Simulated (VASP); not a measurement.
# LaAs (P4/mmm) in VASP: further runs, part 6 of 7

VASP 6.6.1. Earlier steps stand in the parts before.

## Step 98: Equation of state, PBE, 26.56 Å³/atom

Contents of INCAR:

```
SYSTEM = LaAs
PREC = Accurate
ENCUT = 350
EDIFF = 1E-6
ISMEAR = 1
SIGMA = 0.2
LREAL = .FALSE.
LASPH = .TRUE.
NELM = 100
ALGO = Normal
ISIF = 2
LWAVE = .FALSE.
LCHARG = .FALSE.
GGA = PE
ADDGRID = .FALSE.
```

Contents of KPOINTS:

```
regular mesh
0
G
  15 15 17
  0 0 0
```

Contents of POSCAR:

```
LaAs
1.0
    3.9398090666      0.0000000000      0.0000000000
    0.0000000000      3.9398090666      0.0000000000
    0.0000000000      0.0000000000      3.4222708356
La As
1 1
Direct
    0.0000000000      0.0000000000      0.0000000000
    0.5000000000      0.5000000000      0.5000000000
```

Run with:

```
> cat potpaw_PBE.64/La/POTCAR potpaw_PBE.64/As/POTCAR > POTCAR
> mpirun -np 1 vasp_std > vasp.out
```

Run time: 80 s. Hardware: 1 thread of AMD EPYC 7R13 (Zen 3), shared host; peak memory 0.26 GiB.

These settings aren't checked as converged: the numbers below hold their error.

What came out:

- Free energy: -11.9384 eV
- Pressure: -1.9 GPa
- Band gap on the k mesh: none (metal or under the smearing width)

## Step 99: Equation of state, PBE, 25.01 Å³/atom

Edit INCAR of step 98 so:

```diff
@@ -2,3 +2,3 @@
 PREC = Accurate
-ENCUT = 350
+ENCUT = 400
 EDIFF = 1E-6
```

KPOINTS is that of step 98.

Contents of POSCAR:

```
LaAs
1.0
    3.8617724370      0.0000000000      0.0000000000
    0.0000000000      3.8617724370      0.0000000000
    0.0000000000      0.0000000000      3.3544851949
La As
1 1
Direct
    0.0000000000      0.0000000000      0.0000000000
    0.5000000000      0.5000000000      0.5000000000
```

Potentials or basis: VASP PAW PBE potentials, release 64 (La, As).

Run with:

```
> cat potpaw_PBE.64/La/POTCAR potpaw_PBE.64/As/POTCAR > POTCAR
> mpirun -np 1 vasp_std > vasp.out
```

Run time: 2 min. Hardware: 1 thread of AMD EPYC 7R13 (Zen 3), shared host; peak memory 0.28 GiB.

The run converged, but some of its settings lie outside the range that counts as converged, so its numbers aren't taken as properties of the crystal.

Results:

```
Free energy            : -11.9395 eV
Pressure               : 2.1 GPa
Band gap on the k mesh : none (metal or under the smearing width)
```

## Step 100: Equation of state, PBE, 26.56 Å³/atom

INCAR is that of step 99.

KPOINTS is that of step 99.

Contents of POSCAR:

```
LaAs
1.0
    3.9398090666      0.0000000000      0.0000000000
    0.0000000000      3.9398090666      0.0000000000
    0.0000000000      0.0000000000      3.4222708356
La As
1 1
Direct
    0.0000000000      0.0000000000      0.0000000000
    0.5000000000      0.5000000000      0.5000000000
```

Run with:

```
> cat potpaw_PBE.64/La/POTCAR potpaw_PBE.64/As/POTCAR > POTCAR
> mpirun -np 1 vasp_std > vasp.out
```

Run time: 1.9 min. Hardware: 1 thread of AMD EPYC 7R13 (Zen 3), shared host; peak memory 0.3 GiB.

These settings aren't checked as converged: the numbers below hold their error.

Results:

- Free energy: -11.9400 eV
- Pressure: -1.9 GPa
- Band gap on the k mesh: none (metal or under the smearing width)

## Step 101: Equation of state, PBE, 25.01 Å³/atom

Edit INCAR of step 100 so:

```diff
@@ -5,3 +5,3 @@
 ISMEAR = 1
-SIGMA = 0.2
+SIGMA = 0.4
 LREAL = .FALSE.
```

KPOINTS is that of step 100.

Contents of POSCAR:

```
LaAs
1.0
    3.8617724370      0.0000000000      0.0000000000
    0.0000000000      3.8617724370      0.0000000000
    0.0000000000      0.0000000000      3.3544851949
La As
1 1
Direct
    0.0000000000      0.0000000000      0.0000000000
    0.5000000000      0.5000000000      0.5000000000
```

Run with:

```
> cat potpaw_PBE.64/La/POTCAR potpaw_PBE.64/As/POTCAR > POTCAR
> mpirun -np 1 vasp_std > vasp.out
```

Wall time 2.2 min (1 thread of AMD EPYC 7R13 (Zen 3), shared host); peak memory 0.29 GiB.

The run converged, but some of its settings lie outside the range that counts as converged, so its numbers aren't taken as properties of the crystal.

What came out:

```
Free energy            : -11.9381 eV
Pressure               : 2.1 GPa
Band gap on the k mesh : none (metal or under the smearing width)
```

## Step 102: Equation of state, PBE, 26.56 Å³/atom

INCAR is that of step 101.

KPOINTS is that of step 101.

Contents of POSCAR:

```
LaAs
1.0
    3.9398090666      0.0000000000      0.0000000000
    0.0000000000      3.9398090666      0.0000000000
    0.0000000000      0.0000000000      3.4222708356
La As
1 1
Direct
    0.0000000000      0.0000000000      0.0000000000
    0.5000000000      0.5000000000      0.5000000000
```

Potentials or basis: VASP PAW PBE potentials, release 64 (La, As).

Run with:

```
> cat potpaw_PBE.64/La/POTCAR potpaw_PBE.64/As/POTCAR > POTCAR
> mpirun -np 1 vasp_std > vasp.out
```

It took 2.3 min on 1 thread of AMD EPYC 7R13 (Zen 3), shared host; peak memory 0.3 GiB.

These settings aren't checked as converged: the numbers below hold their error.

What came out:

* Free energy: -11.9382 eV
* Pressure: -1.9 GPa
* Band gap on the k mesh: none (metal or under the smearing width)

## Step 103: Equation of state, PBE, 25.01 Å³/atom

Edit INCAR of step 102 so:

```diff
@@ -5,3 +5,3 @@
 ISMEAR = 1
-SIGMA = 0.4
+SIGMA = 0.1
 LREAL = .FALSE.
```

KPOINTS is that of step 102.

Contents of POSCAR:

```
LaAs
1.0
    3.8617724370      0.0000000000      0.0000000000
    0.0000000000      3.8617724370      0.0000000000
    0.0000000000      0.0000000000      3.3544851949
La As
1 1
Direct
    0.0000000000      0.0000000000      0.0000000000
    0.5000000000      0.5000000000      0.5000000000
```

Run with:

```
> cat potpaw_PBE.64/La/POTCAR potpaw_PBE.64/As/POTCAR > POTCAR
> mpirun -np 1 vasp_std > vasp.out
```

Run time: 2.1 min. Hardware: 1 thread of AMD EPYC 7R13 (Zen 3), shared host; peak memory 0.28 GiB.

These settings aren't checked as converged: the numbers below hold their error.

Results:

```
Free energy            : -11.9394 eV
Pressure               : 2.1 GPa
Band gap on the k mesh : none (metal or under the smearing width)
```

## Step 104: Equation of state, PBE, 26.56 Å³/atom

INCAR is that of step 103.

KPOINTS is that of step 103.

Contents of POSCAR:

```
LaAs
1.0
    3.9398090666      0.0000000000      0.0000000000
    0.0000000000      3.9398090666      0.0000000000
    0.0000000000      0.0000000000      3.4222708356
La As
1 1
Direct
    0.0000000000      0.0000000000      0.0000000000
    0.5000000000      0.5000000000      0.5000000000
```

Run with:

```
> cat potpaw_PBE.64/La/POTCAR potpaw_PBE.64/As/POTCAR > POTCAR
> mpirun -np 1 vasp_std > vasp.out
```

Run time: 1.7 min. Hardware: 1 thread of AMD EPYC 7R13 (Zen 3), shared host; peak memory 0.29 GiB.

These settings aren't checked as converged: the numbers below hold their error.

Results:

- Free energy: -11.9401 eV
- Pressure: -1.9 GPa
- Band gap on the k mesh: none (metal or under the smearing width)

## Step 105: Equation of state, PBE, 25.01 Å³/atom

Edit INCAR of step 104 so:

```diff
@@ -5,3 +5,3 @@
 ISMEAR = 1
-SIGMA = 0.1
+SIGMA = 0.05
 LREAL = .FALSE.
```

KPOINTS is that of step 104.

Contents of POSCAR:

```
LaAs
1.0
    3.8617724370      0.0000000000      0.0000000000
    0.0000000000      3.8617724370      0.0000000000
    0.0000000000      0.0000000000      3.3544851949
La As
1 1
Direct
    0.0000000000      0.0000000000      0.0000000000
    0.5000000000      0.5000000000      0.5000000000
```

Potentials or basis: VASP PAW PBE potentials, release 64 (La, As).

Run with:

```
> cat potpaw_PBE.64/La/POTCAR potpaw_PBE.64/As/POTCAR > POTCAR
> mpirun -np 1 vasp_std > vasp.out
```

Run time: 1.8 min. Hardware: 1 thread of AMD EPYC 7R13 (Zen 3), shared host; peak memory 0.28 GiB.

The run converged, but some of its settings lie outside the range that counts as converged, so its numbers aren't taken as properties of the crystal.

What came out:

| Item | Value |
| --- | --- |
| Free energy | -11.9393 eV |
| Pressure | 2.1 GPa |
| Band gap on the k mesh | none (metal or under the smearing width) |

## Step 106: Equation of state, PBE, 26.56 Å³/atom

INCAR is that of step 105.

KPOINTS is that of step 105.

Contents of POSCAR:

```
LaAs
1.0
    3.9398090666      0.0000000000      0.0000000000
    0.0000000000      3.9398090666      0.0000000000
    0.0000000000      0.0000000000      3.4222708356
La As
1 1
Direct
    0.0000000000      0.0000000000      0.0000000000
    0.5000000000      0.5000000000      0.5000000000
```

Run with:

```
> cat potpaw_PBE.64/La/POTCAR potpaw_PBE.64/As/POTCAR > POTCAR
> mpirun -np 1 vasp_std > vasp.out
```

Run time: 1.7 min. Hardware: 1 thread of AMD EPYC 7R13 (Zen 3), shared host; peak memory 0.29 GiB.

The run converged, but some of its settings lie outside the range that counts as converged, so its numbers aren't taken as properties of the crystal.

Results:

```yaml
Free_energy: -11.9401 eV
Pressure: -1.9 GPa
Band_gap_on_the_k_mesh: none (metal or under the smearing width)
```

## Step 107: Equation of state, PBE, 25.01 Å³/atom

Edit INCAR of step 106 so:

```diff
@@ -5,3 +5,3 @@
 ISMEAR = 1
-SIGMA = 0.05
+SIGMA = 0.02
 LREAL = .FALSE.
```

KPOINTS is that of step 106.

Contents of POSCAR:

```
LaAs
1.0
    3.8617724370      0.0000000000      0.0000000000
    0.0000000000      3.8617724370      0.0000000000
    0.0000000000      0.0000000000      3.3544851949
La As
1 1
Direct
    0.0000000000      0.0000000000      0.0000000000
    0.5000000000      0.5000000000      0.5000000000
```

Run with:

```
> cat potpaw_PBE.64/La/POTCAR potpaw_PBE.64/As/POTCAR > POTCAR
> mpirun -np 1 vasp_std > vasp.out
```

Wall time 1.8 min (1 thread of AMD EPYC 7R13 (Zen 3), shared host); peak memory 0.29 GiB.

The run converged, but some of its settings lie outside the range that counts as converged, so its numbers aren't taken as properties of the crystal.

Results:

```
Free energy            : -11.9394 eV
Pressure               : 2.2 GPa
Band gap on the k mesh : none (metal or under the smearing width)
```

## Step 108: Equation of state, PBE, 26.56 Å³/atom

INCAR is that of step 107.

KPOINTS is that of step 107.

Contents of POSCAR:

```
LaAs
1.0
    3.9398090666      0.0000000000      0.0000000000
    0.0000000000      3.9398090666      0.0000000000
    0.0000000000      0.0000000000      3.4222708356
La As
1 1
Direct
    0.0000000000      0.0000000000      0.0000000000
    0.5000000000      0.5000000000      0.5000000000
```

Potentials or basis: VASP PAW PBE potentials, release 64 (La, As).

Run with:

```
> cat potpaw_PBE.64/La/POTCAR potpaw_PBE.64/As/POTCAR > POTCAR
> mpirun -np 1 vasp_std > vasp.out
```

Run time: 1.7 min. Hardware: 1 thread of AMD EPYC 7R13 (Zen 3), shared host; peak memory 0.29 GiB.

The run converged, but some of its settings lie outside the range that counts as converged, so its numbers aren't taken as properties of the crystal.

What came out:

```
Free energy            : -11.9401 eV
Pressure               : -1.9 GPa
Band gap on the k mesh : none (metal or under the smearing width)
```

## Step 109: Equation of state, PBE, 25.01 Å³/atom

Edit INCAR of step 108 so:

```diff
@@ -4,4 +4,4 @@
 EDIFF = 1E-6
-ISMEAR = 1
-SIGMA = 0.02
+ISMEAR = -5
+SIGMA = 0.2
 LREAL = .FALSE.
```

KPOINTS is that of step 108.

Contents of POSCAR:

```
LaAs
1.0
    3.8617724370      0.0000000000      0.0000000000
    0.0000000000      3.8617724370      0.0000000000
    0.0000000000      0.0000000000      3.3544851949
La As
1 1
Direct
    0.0000000000      0.0000000000      0.0000000000
    0.5000000000      0.5000000000      0.5000000000
```

Run with:

```
> cat potpaw_PBE.64/La/POTCAR potpaw_PBE.64/As/POTCAR > POTCAR
> mpirun -np 1 vasp_std > vasp.out
```

It took 2 min on 1 thread of AMD EPYC 7R13 (Zen 3), shared host; peak memory 0.3 GiB.

The run converged, but some of its settings lie outside the range that counts as converged, so its numbers aren't taken as properties of the crystal.

What came out:

```yaml
Free_energy: -11.9408 eV
Pressure: 2.2 GPa
Band_gap_on_the_k_mesh: none (metal or under the smearing width)
```

Caveat: tetrahedron occupations give inexact forces and stress in metals.

## Step 110: Equation of state, PBE, 26.56 Å³/atom

INCAR is that of step 109.

KPOINTS is that of step 109.

Contents of POSCAR:

```
LaAs
1.0
    3.9398090666      0.0000000000      0.0000000000
    0.0000000000      3.9398090666      0.0000000000
    0.0000000000      0.0000000000      3.4222708356
La As
1 1
Direct
    0.0000000000      0.0000000000      0.0000000000
    0.5000000000      0.5000000000      0.5000000000
```

Run with:

```
> cat potpaw_PBE.64/La/POTCAR potpaw_PBE.64/As/POTCAR > POTCAR
> mpirun -np 1 vasp_std > vasp.out
```

It took 1.8 min on 1 thread of AMD EPYC 7R13 (Zen 3), shared host; peak memory 0.31 GiB.

The run converged, but some of its settings lie outside the range that counts as converged, so its numbers aren't taken as properties of the crystal.

Results:

```
Free energy            : -11.9411 eV
Pressure               : -1.9 GPa
Band gap on the k mesh : none (metal or under the smearing width)
```

Caveat: tetrahedron occupations give inexact forces and stress in metals.

## Step 111: Equation of state, PBE, 25.01 Å³/atom

Edit INCAR of step 110 so:

```diff
@@ -4,3 +4,3 @@
 EDIFF = 1E-6
-ISMEAR = -5
+ISMEAR = 0
 SIGMA = 0.2
```

KPOINTS is that of step 110.

Contents of POSCAR:

```
LaAs
1.0
    3.8617724370      0.0000000000      0.0000000000
    0.0000000000      3.8617724370      0.0000000000
    0.0000000000      0.0000000000      3.3544851949
La As
1 1
Direct
    0.0000000000      0.0000000000      0.0000000000
    0.5000000000      0.5000000000      0.5000000000
```

Potentials or basis: VASP PAW PBE potentials, release 64 (La, As).

Run with:

```
> cat potpaw_PBE.64/La/POTCAR potpaw_PBE.64/As/POTCAR > POTCAR
> mpirun -np 1 vasp_std > vasp.out
```

Wall time 1.8 min (1 thread of AMD EPYC 7R13 (Zen 3), shared host); peak memory 0.29 GiB.

The run converged, but some of its settings lie outside the range that counts as converged, so its numbers aren't taken as properties of the crystal.

Results:

```yaml
Free_energy: -11.9496 eV
Pressure: 2.1 GPa
Band_gap_on_the_k_mesh: none (metal or under the smearing width)
```

## Step 112: Equation of state, PBE, 26.56 Å³/atom

INCAR is that of step 111.

KPOINTS is that of step 111.

Contents of POSCAR:

```
LaAs
1.0
    3.9398090666      0.0000000000      0.0000000000
    0.0000000000      3.9398090666      0.0000000000
    0.0000000000      0.0000000000      3.4222708356
La As
1 1
Direct
    0.0000000000      0.0000000000      0.0000000000
    0.5000000000      0.5000000000      0.5000000000
```

Run with:

```
> cat potpaw_PBE.64/La/POTCAR potpaw_PBE.64/As/POTCAR > POTCAR
> mpirun -np 1 vasp_std > vasp.out
```

Wall time 1.7 min (1 thread of AMD EPYC 7R13 (Zen 3), shared host); peak memory 0.29 GiB.

The run converged, but some of its settings lie outside the range that counts as converged, so its numbers aren't taken as properties of the crystal.

What came out:

```
Free energy            : -11.9504 eV
Pressure               : -1.9 GPa
Band gap on the k mesh : none (metal or under the smearing width)
```

## Step 113: Equation of state, PBE, 25.01 Å³/atom

Edit INCAR of step 112 so:

```diff
@@ -4,3 +4,3 @@
 EDIFF = 1E-6
-ISMEAR = 0
+ISMEAR = -1
 SIGMA = 0.2
```

KPOINTS is that of step 112.

Contents of POSCAR:

```
LaAs
1.0
    3.8617724370      0.0000000000      0.0000000000
    0.0000000000      3.8617724370      0.0000000000
    0.0000000000      0.0000000000      3.3544851949
La As
1 1
Direct
    0.0000000000      0.0000000000      0.0000000000
    0.5000000000      0.5000000000      0.5000000000
```

Run with:

```
> cat potpaw_PBE.64/La/POTCAR potpaw_PBE.64/As/POTCAR > POTCAR
> mpirun -np 1 vasp_std > vasp.out
```

It took 2.2 min on 1 thread of AMD EPYC 7R13 (Zen 3), shared host; peak memory 0.29 GiB.

The run converged, but some of its settings lie outside the range that counts as converged, so its numbers aren't taken as properties of the crystal.

Results:

```
Free energy            : -12.0086 eV
Pressure               : 2.3 GPa
Band gap on the k mesh : none (metal or under the smearing width)
```

## Step 114: Equation of state, PBE, 26.56 Å³/atom

INCAR is that of step 113.

KPOINTS is that of step 113.

Contents of POSCAR:

```
LaAs
1.0
    3.9398090666      0.0000000000      0.0000000000
    0.0000000000      3.9398090666      0.0000000000
    0.0000000000      0.0000000000      3.4222708356
La As
1 1
Direct
    0.0000000000      0.0000000000      0.0000000000
    0.5000000000      0.5000000000      0.5000000000
```

Potentials or basis: VASP PAW PBE potentials, release 64 (La, As).

Run with:

```
> cat potpaw_PBE.64/La/POTCAR potpaw_PBE.64/As/POTCAR > POTCAR
> mpirun -np 1 vasp_std > vasp.out
```

Wall time 1.8 min (1 thread of AMD EPYC 7R13 (Zen 3), shared host); peak memory 0.3 GiB.

The run converged, but some of its settings lie outside the range that counts as converged, so its numbers aren't taken as properties of the crystal.

Results:

```yaml
Free_energy: -12.0130 eV
Pressure: -1.7 GPa
Band_gap_on_the_k_mesh: none (metal or under the smearing width)
```

## Step 115: Equation of state, PBE, 25.01 Å³/atom

Edit INCAR of step 114 so:

```diff
@@ -2,5 +2,5 @@
 PREC = Accurate
-ENCUT = 400
+ENCUT = 900
 EDIFF = 1E-6
-ISMEAR = -1
+ISMEAR = 1
 SIGMA = 0.2
```

Contents of KPOINTS:

```
regular mesh
0
G
  11 11 12
  0 0 0
```

Contents of POSCAR:

```
LaAs
1.0
    3.8617724370      0.0000000000      0.0000000000
    0.0000000000      3.8617724370      0.0000000000
    0.0000000000      0.0000000000      3.3544851949
La As
1 1
Direct
    0.0000000000      0.0000000000      0.0000000000
    0.5000000000      0.5000000000      0.5000000000
```

Run with:

```
> cat potpaw_PBE.64/La/POTCAR potpaw_PBE.64/As/POTCAR > POTCAR
> mpirun -np 1 vasp_std > vasp.out
```

Run time: 3 min. Hardware: 1 thread of AMD EPYC 7R13 (Zen 3), shared host; peak memory 0.44 GiB.

The run converged, but some of its settings lie outside the range that counts as converged, so its numbers aren't taken as properties of the crystal.

What came out:

```
Free energy            : -11.9421 eV
Pressure               : 2.1 GPa
Band gap on the k mesh : none (metal or under the smearing width)
```

## Step 116: Equation of state, PBE, 26.56 Å³/atom

INCAR is that of step 115.

KPOINTS is that of step 115.

Contents of POSCAR:

```
LaAs
1.0
    3.9398090666      0.0000000000      0.0000000000
    0.0000000000      3.9398090666      0.0000000000
    0.0000000000      0.0000000000      3.4222708356
La As
1 1
Direct
    0.0000000000      0.0000000000      0.0000000000
    0.5000000000      0.5000000000      0.5000000000
```

Run with:

```
> cat potpaw_PBE.64/La/POTCAR potpaw_PBE.64/As/POTCAR > POTCAR
> mpirun -np 1 vasp_std > vasp.out
```

It took 3.3 min on 1 thread of AMD EPYC 7R13 (Zen 3), shared host; peak memory 0.46 GiB.

These settings aren't checked as converged: the numbers below hold their error.

Results:

| Property | Result |
| --- | --- |
| Free energy | -11.9418 eV |
| Pressure | -1.9 GPa |
| Band gap on the k mesh | none (metal or under the smearing width) |

## Step 117: Equation of state, PBE, 25.01 Å³/atom

Edit INCAR of step 116 so:

```diff
@@ -2,3 +2,3 @@
 PREC = Accurate
-ENCUT = 900
+ENCUT = 500
 EDIFF = 1E-6
```

Contents of KPOINTS:

```
regular mesh
0
G
  15 15 17
  0 0 0
```

Contents of POSCAR:

```
LaAs
1.0
    3.8617724370      0.0000000000      0.0000000000
    0.0000000000      3.8617724370      0.0000000000
    0.0000000000      0.0000000000      3.3544851949
La As
1 1
Direct
    0.0000000000      0.0000000000      0.0000000000
    0.5000000000      0.5000000000      0.5000000000
```

Potentials or basis: VASP PAW PBE potentials, release 64 (La, As).

Run with:

```
> cat potpaw_PBE.64/La/POTCAR potpaw_PBE.64/As/POTCAR > POTCAR
> mpirun -np 1 vasp_std > vasp.out
```

It took 2.2 min on 1 thread of AMD EPYC 7R13 (Zen 3), shared host; peak memory 0.35 GiB.

These settings aren't checked as converged: the numbers below hold their error.

Results:

```yaml
Free_energy: -11.9403 eV
Pressure: 2.1 GPa
Band_gap_on_the_k_mesh: none (metal or under the smearing width)
```

## Step 118: Equation of state, PBE, 26.56 Å³/atom

INCAR is that of step 117.

KPOINTS is that of step 117.

Contents of POSCAR:

```
LaAs
1.0
    3.9398090666      0.0000000000      0.0000000000
    0.0000000000      3.9398090666      0.0000000000
    0.0000000000      0.0000000000      3.4222708356
La As
1 1
Direct
    0.0000000000      0.0000000000      0.0000000000
    0.5000000000      0.5000000000      0.5000000000
```

Run with:

```
> cat potpaw_PBE.64/La/POTCAR potpaw_PBE.64/As/POTCAR > POTCAR
> mpirun -np 1 vasp_std > vasp.out
```

Wall time 2.7 min (1 thread of AMD EPYC 7R13 (Zen 3), shared host); peak memory 0.38 GiB.

These settings aren't checked as converged: the numbers below hold their error.

Results:

```
Free energy            : -11.9407 eV
Pressure               : -1.9 GPa
Band gap on the k mesh : none (metal or under the smearing width)
```

## Step 119: Equation of state, PBE, 25.01 Å³/atom

Edit INCAR of step 118 so:

```diff
@@ -1,3 +1,3 @@
 SYSTEM = LaAs
-PREC = Accurate
+PREC = Low
 ENCUT = 500
```

KPOINTS is that of step 118.

Contents of POSCAR:

```
LaAs
1.0
    3.8617724370      0.0000000000      0.0000000000
    0.0000000000      3.8617724370      0.0000000000
    0.0000000000      0.0000000000      3.3544851949
La As
1 1
Direct
    0.0000000000      0.0000000000      0.0000000000
    0.5000000000      0.5000000000      0.5000000000
```

Run with:

```
> cat potpaw_PBE.64/La/POTCAR potpaw_PBE.64/As/POTCAR > POTCAR
> mpirun -np 1 vasp_std > vasp.out
```

Run time: 90 s. Hardware: 1 thread of AMD EPYC 7R13 (Zen 3), shared host; peak memory 0.32 GiB.

These settings aren't checked as converged: the numbers below hold their error.

What came out:

| Quantity | Value |
| --- | --- |
| Free energy | -11.9411 eV |
| Pressure | 2.2 GPa |
| Band gap on the k mesh | none (metal or under the smearing width) |

(Continued in part 7 of 7.)
